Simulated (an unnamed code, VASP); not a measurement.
# Al3GaH12O12 in two plane-wave programs, part 2 of 3

Aim: how closely do two programs agree when they are given the same cell, functional and k mesh? Of the first pair: The structure shown is the start of the unnamed-code relaxation below; VASP solves that cell, so the two are compared at the walk's first step.

VASP 6.6.1 and the unnamed code.

So far: Set-up; the unnamed code: relaxation, PBE with D3(BJ).

### 3. VASP: single point, PBE with D3(BJ), start cell, pair 1

Level of this step: PBE with D3(BJ); plane waves and PAW (Al, Ga_d, H, O) (VASP).

The same cell, functional, mesh and smearing now go to VASP, with its own data sets.

Lines of VASP's logs that name or quote its potential files are left out.

The input, INCAR:

```
SYSTEM = Al3GaH12O12
PREC = Accurate
ENCUT = 520
EDIFF = 1E-06
NELM = 120
ISMEAR = -1
SIGMA = 0.05
LREAL = .FALSE.
ALGO = Normal
GGA = PE
IVDW = 12
NBANDS = 72
LORBIT = 11
LWAVE = .FALSE.
LCHARG = .FALSE.
ISIF = 2
LASPH = .TRUE.
GGA_COMPAT = .FALSE.
EFERMI = MIDGAP
KPAR = 4
```

The input, POSCAR:

```
Al3GaH12O12
1.0
    5.0729050000      0.0000000000      0.0000000000
    0.0000000000      5.1492770000      0.0000000000
    0.0000000000      0.0000000000      7.2690910000
Al Ga H O
3 1 12 12
Direct
    0.7374920287      0.5064679954      0.5013910267
    0.2438360269      0.9970059874      0.4958500313
    0.7647480093      0.4967250742      0.0008109680
    0.2503179145      0.0111320482      0.0003000375
    0.5704969835      0.1698090819      0.7019780052
    0.0824600500      0.3139029033      0.3045899412
    0.4273590773      0.6842459631      0.7973379340
    0.9236620832      0.8325489190      0.2007279865
    0.2172800397      0.4443289806      0.0178229988
    0.7080589918      0.0429580696      0.9754739623
    0.7851599823      0.9483030336      0.4791930655
    0.2939820478      0.5472609067      0.5265380499
    0.0373399462      0.1965769175      0.7501310687
    0.5252990151      0.3048519239      0.2411119905
    0.9698789944      0.6915910719      0.7506480521
    0.4628249494      0.8236280550      0.2433499594
    0.5786339385      0.1783619331      0.5582429770
    0.0695680286      0.3180419309      0.4314700421
    0.4355169277      0.6805450552      0.9434139702
    0.9293209709      0.8160040720      0.0600249742
    0.5928169363      0.1765179850      0.9457160462
    0.0821330185      0.3159610563      0.0563019503
    0.4128039062      0.6875270062      0.5509200531
    0.9188340803      0.8212110166      0.4538200168
    0.1308540176      0.0383399456      0.7546669866
    0.6300800035      0.4714329798      0.2542689313
    0.8605410509      0.5276839836      0.7503709886
    0.3620960771      0.9740880127      0.2557160173
```

The input, KPOINTS:

```
Automatic mesh
0
Gamma
2 2 2
0 0 0
```

PAW data sets: Al, Ga_d, H and O (PBE family, release 64).

The run is started by

```
$ mpirun -np 4 vasp_std
```

Numbers of over 12 decimals in the logs are rounded to 6 here.

Output:

```text
[banner, memory and clock lines left out]
running    4 mpi-ranks, on    1 nodes
 distrk:  each k-point on    1 cores,    4 groups
 distr:  one band on    1 cores,    1 groups

 POSCAR found type information on POSCAR AlGaH O
 POSCAR found :  4 types and      28 ions
|                                                                             |
|               ----> ADVICE to this user running VASP <----                  |
|                                                                             |
|     You have a (more or less) 'large supercell' and for larger cells it     |
|     might be more efficient to use real-space projection operators.         |
|     Therefore, try LREAL= Auto in the INCAR file.                           |
|     Mind: For very accurate calculation, you might also keep the            |
|     reciprocal projection scheme (i.e. LREAL=.FALSE.).                      |
|                                                                             |

 LDA part: xc-table for (Slater+PW92), standard interpolation
 POSCAR, INCAR and KPOINTS ok, starting setup
 FFT: planning ... GRIDC
 FFT: planning ... GRID_SOFT
 FFT: planning ... GRID
 WAVECAR not read
 entering main loop
       N       E                     dE             d eps       ncg     rms          rms(c)
DAV:   1     0.105561881169E+04    0.10556E+04   -0.50818E+04  1288   0.169E+03
DAV:   2    -0.196186596878E+02   -0.10752E+04   -0.98836E+03  1384   0.501E+02
DAV:   3    -0.167889221140E+03   -0.14827E+03   -0.14621E+03  1328   0.164E+02
DAV:   4    -0.174651834997E+03   -0.67626E+01   -0.67287E+01  1520   0.391E+01
DAV:   5    -0.174789356319E+03   -0.13752E+00   -0.13714E+00  1432   0.523E+00    0.251E+01
DAV:   6    -0.158531384245E+03    0.16258E+02   -0.55085E+01  1712   0.432E+01    0.852E+00
DAV:   7    -0.158640364243E+03   -0.10898E+00   -0.32996E+00  1344   0.711E+00    0.532E+00
DAV:   8    -0.158639858548E+03    0.50569E-03   -0.31019E-01  1432   0.310E+00    0.975E-01
DAV:   9    -0.158639514388E+03    0.34416E-03   -0.67269E-02  1752   0.145E+00    0.325E-01
DAV:  10    -0.158642024422E+03   -0.25100E-02   -0.87711E-03  1312   0.426E-01    0.177E-01
DAV:  11    -0.158642731429E+03   -0.70701E-03   -0.12572E-03  1432   0.180E-01    0.584E-02
DAV:  12    -0.158642859772E+03   -0.12834E-03   -0.19585E-04  1368   0.758E-02    0.208E-02
DAV:  13    -0.158642884166E+03   -0.24395E-04   -0.44429E-05  1464   0.322E-02    0.873E-03
DAV:  14    -0.158642890874E+03   -0.67073E-05   -0.96214E-06  1304   0.146E-02    0.290E-03
DAV:  15    -0.158642891408E+03   -0.53403E-06   -0.72327E-07  1080   0.400E-03
   1 F= -.16193827E+03 E0= -.16193827E+03  d E =0.000000E+00
```

OUTCAR, selected parts (step 3):

```text
ion  position               nearest neighbor table
   1  0.737  0.506  0.501-  26 1.89  24 1.90  17 1.92  27 1.92  23 1.93  18 2.01
   2  0.244  0.997  0.496-  28 1.85  23 1.85  24 1.91  18 1.93  25 1.98  17 1.99
   3  0.765  0.497  0.001-  27 1.89  20 1.89  22 1.90  21 1.91  19 1.96  26 1.97
   4  0.250  0.011  0.000-  22 1.83  25 1.89  28 1.95  20 1.96  21 1.98  19 1.99
   5  0.570  0.170  0.702-  17 1.05
   6  0.082  0.314  0.305-  18 0.92
   7  0.427  0.684  0.797-  19 1.06
   8  0.924  0.833  0.201-  20 1.03
   9  0.217  0.444  0.018-  22 0.99
  10  0.708  0.043  0.975-  21 0.93
  11  0.785  0.948  0.479-  24 0.96
  12  0.294  0.547  0.527-  23 0.96
  13  0.037  0.197  0.750-  25 0.94
  14  0.525  0.305  0.241-  26 1.01
  15  0.970  0.692  0.751-  27 1.01
  16  0.463  0.824  0.243-  28 0.93
  17  0.579  0.178  0.558-   5 1.05   1 1.92   2 1.99
  18  0.070  0.318  0.431-   6 0.92   2 1.93   1 2.01
  19  0.436  0.681  0.943-   7 1.06   3 1.96   4 1.99
  20  0.929  0.816  0.060-   8 1.03   3 1.89   4 1.96
  21  0.593  0.177  0.946-  10 0.93   3 1.91   4 1.98
  22  0.082  0.316  0.056-   9 0.99   4 1.83   3 1.90
  23  0.413  0.688  0.551-  12 0.96   2 1.85   1 1.93
  24  0.919  0.821  0.454-  11 0.96   1 1.90   2 1.91
  25  0.131  0.038  0.755-  13 0.94   4 1.89   2 1.98
  26  0.630  0.471  0.254-  14 1.01   1 1.89   3 1.97
  27  0.861  0.528  0.750-  15 1.01   3 1.89   1 1.92
  28  0.362  0.974  0.256-  16 0.93   2 1.85   4 1.95

  LATTYP: Found a simple orthorhombic cell.
 ALAT       =     5.0729050000
 B/A-ratio  =     1.0150548847
 C/A-ratio  =     1.4329247246

 Subroutine GETGRP returns: Found  1 space group operations
 (whereof  1 operations were pure point group operations)

The static configuration has the point symmetry C_1 .

 Found      8 irreducible k-points:

   k-points           NKPTS =      8   k-points in BZ     NKDIM =      8   number of bands    NBANDS=     72

   dimension x,y,z NGX =    40 NGY =   40 NGZ =   54
   dimension x,y,z NGXF=    80 NGYF=   80 NGZF=  108

   ENCUT  =  520.0 eV  38.22 Ry    6.18 a.u.   9.43  9.57 13.52*2*pi/ulx,y,z

   NELECT =     106.0000    total number of electrons

 k-points in reciprocal lattice and weights: Automatic mesh
   0.00000000  0.00000000  0.00000000       0.125
   0.50000000  0.00000000  0.00000000       0.125
   0.00000000  0.50000000  0.00000000       0.125
   0.50000000  0.50000000  0.00000000       0.125
   0.00000000  0.00000000  0.50000000       0.125
   0.50000000  0.00000000  0.50000000       0.125
   0.00000000  0.50000000  0.50000000       0.125
   0.50000000  0.50000000  0.50000000       0.125

 average (electrostatic) potential at core
       1 -75.3538       2 -75.3309       3 -75.3447       4 -65.2573       5 -34.5004
       6 -35.9283       7 -34.4471       8 -34.8406       9 -35.2472      10 -35.9806
      11 -35.4079      12 -35.7128      13 -35.9785      14 -34.9875      15 -35.2580
      16 -36.3045      17 -71.1358      18 -71.0982      19 -71.1655      20 -71.3083
      21 -71.4331      22 -71.5700      23 -71.5835      24 -71.3258      25 -71.4484
      26 -71.1375      27 -71.4463      28 -71.6218

 E-fermi :   4.9940

 k-point     1 :       0.0000    0.0000    0.0000
  band No.  band energies     occupation
    ...
     49       1.7523      2.00000
     50       1.8699      2.00000
     51       1.9264      2.00000
     52       2.1487      2.00000
     53       2.2638      2.00000
     54       7.7241      0.00000
     55      10.8033      0.00000
     56      10.9133      0.00000
     57      11.5751      0.00000
     58      11.9301      0.00000
    ...

 k-point     2 :       0.5000    0.0000    0.0000
  band No.  band energies     occupation
    ...
     49       1.6297      2.00000
     50       1.6568      2.00000
     51       1.7484      2.00000
     52       1.9802      2.00000
     53       2.0935      2.00000
     54       9.7897      0.00000
     55      10.0029      0.00000
     56      10.5554      0.00000
     57      11.2342      0.00000
     58      11.8020      0.00000
    ...

 k-point     3 :       0.0000    0.5000    0.0000
  band No.  band energies     occupation
    ...
     49       1.5901      2.00000
     50       1.7555      2.00000
     51       1.8102      2.00000
     52       2.1875      2.00000
     53       2.2536      2.00000
     54       9.6809      0.00000
     55      10.0680      0.00000
     56      10.8301      0.00000
     57      11.2997      0.00000
     58      11.9830      0.00000
    ...

 Edisp (eV)   -3.29538

  Total       9.35319    11.11780     4.41960    -5.47853    -0.42067     0.54360
  in kB      78.92004    93.80936    37.29154   -46.22655    -3.54948     4.58674
  external pressure =       70.01 kB  Pullay stress =        0.00 kB

  energy-cutoff  :      520.00
  volume of cell :      189.88
      direct lattice vectors                 reciprocal lattice vectors
     5.072905000  0.000000000  0.000000000     0.197125710  0.000000000  0.000000000
     0.000000000  5.149277000  0.000000000     0.000000000  0.194202021  0.000000000
     0.000000000  0.000000000  7.269091000     0.000000000  0.000000000  0.137568783

 POSITION                                       TOTAL-FORCE (eV/Angst)
 -----------------------------------------------------------------------------------
      3.74123      2.60794      3.64466         0.756136     -0.721949     -0.285602
      1.23696      5.13386      3.60438        -0.082504      0.813717      0.706457
      3.87949      2.55777      0.00590        -0.874951      0.204575      0.371572
      1.26984      0.05732      0.00218         0.601487     -1.585350     -0.084654
      2.89408      0.87439      5.10274         0.323525      0.042057     -1.502736
      0.41831      1.61637      2.21409         0.019858      0.375188     -3.366760
      2.16795      3.52337      5.79592         0.149125     -0.208266      2.005634
      4.68565      4.28702      1.45911        -0.011373     -0.246520     -1.076481
      1.10224      2.28797      0.12956         0.239845      0.686309      0.015086
      3.59192      0.22120      7.09081         2.204164     -2.535686      0.775123
      3.98304      4.88307      3.48330        -1.034646      1.503229      0.478761
      1.49134      2.81800      3.82745        -1.354982     -1.278544     -0.533470
      0.18942      1.01223      5.45277        -1.182696      1.786849      0.013466
      2.66479      1.56977      1.75267         0.626313      0.907822      0.416149
      4.92010      3.56119      5.45653        -0.590188     -0.712011     -0.158480
      2.34787      4.24109      1.76893         1.529511     -2.354825      0.039319
      2.93535      0.91843      4.05792        -0.802358      0.169636      1.976456
      0.35291      1.63769      3.13639        -0.090867     -0.206439      3.897524
      2.20934      3.50432      6.85776        -0.017436     -0.601383     -2.451299
      4.71436      4.20183      0.43633        -0.628961     -0.396876      1.740760
      3.00730      0.90894      6.87450        -1.670442      3.006962     -1.133406
      0.41665      1.62697      0.40926        -0.716311      1.752745      0.505865
      2.09411      3.54027      4.00469         1.312381      0.644454      1.130001
      4.66116      4.22864      3.29886         0.783464     -1.380539     -0.964160
      0.66381      0.19742      5.48574         0.983040     -1.730344     -1.847749
      3.19634      2.42754      1.84830        -0.365151     -0.932490     -0.837679
      4.36544      2.71719      5.45451         0.842443      1.031879     -0.087849
      1.83688      5.01585      1.85882        -0.948427      1.965801      0.258152
 -----------------------------------------------------------------------------------
    total drift:                               -0.000599     -0.001036     -0.000786

  FREE ENERGIE OF THE ION-ELECTRON SYSTEM (eV)
  ---------------------------------------------------
  free  energy   TOTEN  =      -161.9382714194 eV

  energy  without entropy=     -161.9382714194  energy(sigma->0) =     -161.93827142

 total charge
# of ion       s       p       d       tot
------------------------------------------
    1        0.298   0.377   0.000   0.674
    2        0.301   0.386   0.000   0.687
    3        0.300   0.380   0.000   0.680
    4        0.667   0.827  10.347  11.841
    5        0.533   0.095   0.000   0.629
    6        0.667   0.182   0.000   0.849
    7        0.521   0.087   0.000   0.608
    8        0.552   0.103   0.000   0.655
    9        0.584   0.130   0.000   0.714
   10        0.660   0.184   0.000   0.844
   11        0.620   0.156   0.000   0.776
   12        0.623   0.154   0.000   0.777
   13        0.645   0.159   0.000   0.804
   14        0.567   0.107   0.000   0.675
   15        0.571   0.108   0.000   0.679
   16        0.659   0.168   0.000   0.827
   17        1.550   3.607   0.000   5.157
   18        1.554   3.688   0.000   5.241
   19        1.552   3.576   0.000   5.128
   20        1.553   3.623   0.000   5.175
   21        1.559   3.685   0.000   5.243
   22        1.557   3.671   0.000   5.228
   23        1.555   3.690   0.000   5.245
   24        1.554   3.685   0.000   5.239
   25        1.556   3.669   0.000   5.224
   26        1.549   3.629   0.000   5.178
   27        1.551   3.638   0.000   5.189
   28        1.559   3.694   0.000   5.253
--------------------------------------------------
tot         27.419  47.456  10.347  85.221

[... 3 further parts left out ...]
```

The run ends at a pressure of 7.00 GPa, with forces up to 3.9 eV/Å.

### 4. Comparison

Known differences besides the potentials themselves: the cutoff is 420 eV in the unnamed code and 520 eV in VASP. Total energies have different zeros and are not compared.

Forces on 7 of the 28 atoms, those with the largest forces and the largest differences (eV/Å; atoms numbered as in POSCAR):

| atom | unnamed code x, y, z | VASP x, y, z |
| --- | --- | --- |
| H6 | 0.004, 0.375, -3.142 | 0.020, 0.375, -3.367 |
| H10 | 2.065, -2.373, 0.733 | 2.204, -2.536, 0.775 |
| H16 | 1.417, -2.197, 0.057 | 1.530, -2.355, 0.039 |
| O18 | -0.071, -0.212, 3.691 | -0.091, -0.206, 3.898 |
| O19 | -0.039, -0.567, -2.507 | -0.017, -0.601, -2.451 |
| O21 | -1.579, 2.846, -1.087 | -1.670, 3.007, -1.133 |
| O25 | 0.916, -1.614, -1.810 | 0.983, -1.730, -1.848 |

The forces differ by 71 meV/Å r.m.s., which is 5.8 % of the r.m.s. force of 1.240 eV/Å (both taken over all components).

### 5. The unnamed code: relaxation, PBE with D3(BJ)

This run makes the geometry at which the two programs are then compared. The cell compared in this pair holds 191.93 Å³, against 189.88 Å³ for the pair before.

The structure compared here is the end of the unnamed-code relaxation.

This is the run of step 2 again, met here at its other cell.

[end of part 2 of 3]

[Lines on the potential files, build, host, timing and source positions are cut from VASP's logs without a mark.]

[Logs are printed without paths, hosts, clocks, repeated set-up lines and the standing remarks that a program may print on its own settings, such as how far it seeks lower states.]

[Hosts, paths, dates, database ids (printed as entryN), source tags and the programs' standing remarks are cut or masked in the printed files.]

[VASP runs that did not converge can be left out without a line of their own.]
